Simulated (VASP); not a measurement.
# TaAl3 (I4/mmm) in VASP: notebook, part 2 of 2

VASP 6.6.1. Earlier steps stand in the parts before.

## Step 4: Single point, PBEsol (17.25 Å³/atom)

This run uses another cell than the first one, of 17.25 Å³/atom.

The input, INCAR:

```
SYSTEM = TaAl3
PREC = Accurate ; ENCUT = 520
EDIFF = 1E-6 ; ISMEAR = 0
SIGMA = 0.15 ; LREAL = .FALSE.
LASPH = .TRUE. ; NELM = 60
ALGO = Fast ; ISIF = 2
LWAVE = .FALSE. ; LCHARG = .FALSE.
GGA = PS ; NBANDS = 18
```

The input, KPOINTS:

```
Automatic mesh
0
G
  16 16 16
  0 0 0
```

The input, POSCAR:

```
TaAl3
1.0
   -1.9023130750      1.9023130750      4.7656747155
    1.9023130750     -1.9023130750      4.7656747155
    1.9023130750      1.9023130750     -4.7656747155
Ta Al
1 3
Direct
    0.5000000000      0.5000000000      0.0000000000
    0.0000000000      0.0000000000      0.0000000000
    0.7500000000      0.2500000000      0.5000000000
    0.2500000000      0.7500000000      0.5000000000
```

Potentials or basis: VASP PAW PBE potentials, release 64 (Ta_pv, Al).

Command:

```bash
$ cat potpaw_PBE.64/Ta_pv/POTCAR potpaw_PBE.64/Al/POTCAR > POTCAR
$ mpirun -np 1 vasp_std > vasp.out
```

OUTCAR:

```text
SYSTEM = TaAl3
   PREC = Accurate
   ENCUT = 520
   EDIFF = 1E-6
   ISMEAR = 0
   LREAL = .FALSE.
   LASPH = .TRUE.
   NELM = 60
   ISIF = 2
   GGA = PS

 ion  position               nearest neighbor table
   1  0.500  0.500  0.000-   2 2.69   2 2.69   2 2.69   2 2.69   4 3.05   3 3.05   4 3.05   3 3.05
                             4 3.05   4 3.05   3 3.05   3 3.05
   2  0.000  0.000  0.000-   1 2.69   1 2.69   1 2.69   1 2.69   4 3.05   3 3.05   4 3.05   4 3.05
                             3 3.05   3 3.05   4 3.05   3 3.05
   3  0.750  0.250  0.500-   4 2.69   4 2.69   4 2.69   4 2.69   2 3.05   1 3.05   2 3.05   2 3.05
                             1 3.05   1 3.05   2 3.05   1 3.05
   4  0.250  0.750  0.500-   3 2.69   3 2.69   3 2.69   3 2.69   2 3.05   1 3.05   2 3.05   1 3.05
                             2 3.05   2 3.05   1 3.05   1 3.05

  LATTYP: Found a body centered tetragonal cell.
 ALAT       =     3.8046261500
 C/A-ratio  =     2.5052000000

  Lattice vectors:

 A1 = (  -1.9023130750,   1.9023130750,   4.7656747155)
 A2 = (   1.9023130750,  -1.9023130750,   4.7656747155)
 A3 = (   1.9023130750,   1.9023130750,  -4.7656747155)

Analysis of symmetry for initial positions (statically):
=====================================================================
[... 184 lines left out ...]

 k-point     1 :       0.0000    0.0000    0.0000
  band No.  band energies     occupation
      1     -27.3237      2.00000
      2     -27.3237      2.00000
      3     -27.2759      2.00000
      4      -3.2671      2.00000
      5       2.3252      2.00000
      6       3.5840      2.00000
[... 481 lines left out ...]
      5       2.4155      2.00000
      6       3.5553      2.00000
[... 10 lines left out ...]
     17      11.3650      0.00000
     18      13.5745      0.00000

 [... further k-points ...]

------------------------ aborting loop because EDIFF is reached ----------------------------------------

  FORCE on cell =-STRESS in cart. coord.  units (eV):
  Direction    XX          YY          ZZ          XY          YZ          ZX
  --------------------------------------------------------------------------------------
  -------------------------------------------------------------------------------------
  Total       -0.7727284     -0.7727284    -10.4536670      0.0000000      0.0000000      0.0000000
  in kB      -17.9468860    -17.9468860   -242.7900435      0.0000000      0.0000000      0.0000000
  external PRESSURE =     -92.8946051 kB  Pullay stress =       0.0000000 kB

 VOLUME and BASIS-vectors are now :
 -----------------------------------------------------------------------------
  energy-cutoff  :      520.00
  volume of cell :       68.98
      direct lattice vectors                 reciprocal lattice vectors
    -1.902313075  1.902313075  4.765674716     0.000000000  0.262837914  0.104916938
     1.902313075 -1.902313075  4.765674716     0.262837914  0.000000000  0.104916938
     1.902313075  1.902313075 -4.765674716     0.262837914  0.262837914  0.000000000

 POSITION                                       TOTAL-FORCE (eV/Angst)
 -----------------------------------------------------------------------------------
      0.00000      0.00000      4.76567        -0.000000      0.000000     -0.000000
      0.00000      0.00000      0.00000        -0.000000      0.000000     -0.000000
      0.00000      1.90231      2.38284         0.000000     -0.000000      0.000000
      1.90231      0.00000      2.38284        -0.000000      0.000000      0.000000
 -----------------------------------------------------------------------------------
    total drift:                               -0.000000      0.000000     -0.000000

  FREE ENERGIE OF THE ION-ELECTRON SYSTEM (eV)
  ---------------------------------------------------
  free  energy   TOTEN  =       -25.4672712798 eV

  energy  without entropy=      -25.4536715499  energy(sigma->0) =      -25.46047141
```

OSZICAR:

```text
N       E                     dE             d eps       ncg     rms          rms(c)
DAV:   1     0.776122242552E+02    0.77612E+02   -0.92431E+03 12676   0.948E+02
DAV:   2    -0.237202477218E+02   -0.10133E+03   -0.98906E+02 15744   0.223E+02
DAV:   3    -0.262877340784E+02   -0.25675E+01   -0.25246E+01 16206   0.311E+01
DAV:   4    -0.263166431481E+02   -0.28909E-01   -0.28848E-01 15294   0.349E+00
DAV:   5    -0.263171130707E+02   -0.46992E-03   -0.46990E-03 15624   0.483E-01    0.125E+01
RMM:   6    -0.255916813711E+02    0.72543E+00   -0.18789E+00 13800   0.684E+00    0.515E+00
RMM:   7    -0.254906926842E+02    0.10099E+00   -0.19606E-01 15092   0.244E+00    0.263E+00
RMM:   8    -0.254678394440E+02    0.22853E-01   -0.68386E-02 15611   0.138E+00    0.245E-01
RMM:   9    -0.254679309359E+02   -0.91492E-04   -0.12511E-02 15889   0.519E-01    0.177E-01
RMM:  10    -0.254672505976E+02    0.68034E-03   -0.17104E-03 14979   0.235E-01    0.969E-02
RMM:  11    -0.254672714078E+02   -0.20810E-04   -0.36707E-04 16405   0.120E-01    0.371E-02
RMM:  12    -0.254672710097E+02    0.39812E-06   -0.85869E-05 16217   0.598E-02    0.221E-02
RMM:  13    -0.254672713959E+02   -0.38627E-06   -0.21058E-05 15733   0.319E-02    0.241E-02
RMM:  14    -0.254672712798E+02    0.11610E-06   -0.58376E-06 14438   0.173E-02
   1 F= -.25467271E+02 E0= -.25460471E+02  d E =-.135997E-01
```

Wall time 5.5 min (1 thread of Intel Xeon 6975P-C (Granite Rapids), shared host); peak memory 0.57 GiB.

Results:

| Property | Result |
| --- | --- |
| Free energy | -25.4673 eV |
| Pressure | -9.3 GPa |
| Band gap on the k mesh | zero (bands 10 and 11 overlap by 0.82 eV) |

Stress tensor (GPa, compression positive):
```
 -1.79   0.00   0.00
  0.00  -1.79   0.00
  0.00   0.00 -24.28
```

Levels at points of the mesh, in eV from the Fermi level:
| k point | band 7 | band 8 | band 9 | band 10 | band 11 | band 12 | band 13 | band 14 |
| --- | --- | --- | --- | --- | --- | --- | --- | --- |
| (0.00, 0.00, 0.00) | -2.57 | -1.73 | -1.73 | 0.24 | 1.66 | 1.66 | 1.81 | 1.88 |
| (0.50, 0.00, 0.00) | -3.83 | -1.95 | -1.75 | -0.08 | 1.70 | 1.92 | 2.31 | 2.47 |
| (0.50, 0.50, 0.00) | -4.11 | -3.62 | -2.78 | -2.29 | 1.08 | 1.55 | 1.55 | 1.99 |
| (0.50, 0.50, 0.50) | -1.53 | -0.88 | -0.88 | 0.01 | 0.01 | 0.31 | 2.20 | 3.57 |

Caveat: the stress differs along the axes, from -24 to -2 GPa; the PAW data sets were made with another functional, which shifts forces and pressure a little; spin-orbit coupling is left out, which moves the levels of the heavy elements.

## Step 5: The runs side by side

```csv
cell,gap on the mesh (eV),pressure (GPa)
"a = 4.982 Å, angles 132.6, 132.6, 69.2°, 4 atoms",none,-5.9
"a = 5.137 Å, angles 134.0, 134.0, 67.1°, 4 atoms",none,-11.3
"a = 5.473 Å, angles 139.3, 139.3, 58.9°, 4 atoms",none,-9.3
```

Alike in all rows: task single point; level PBEsol; potentials or basis VASP PAW PBE potentials, release 64 (Ta_pv, Al); no spin polarisation; k mesh 16 × 16 × 16; cutoff (eV) 520; smearing gaussian 0.15 eV.

Caveats: the PAW data sets were made with another functional, which shifts forces and pressure a little; spin-orbit coupling is left out, which moves the levels of the heavy elements; the stress differs along the axes, from -11 to 4 GPa (at least some runs); the stress differs along the axes, from -14 to -6 GPa (at least some runs); the stress differs along the axes, from -24 to -2 GPa (at least some runs).

Total energies depend on the potentials used, so only differences within one code and one set of settings carry meaning.
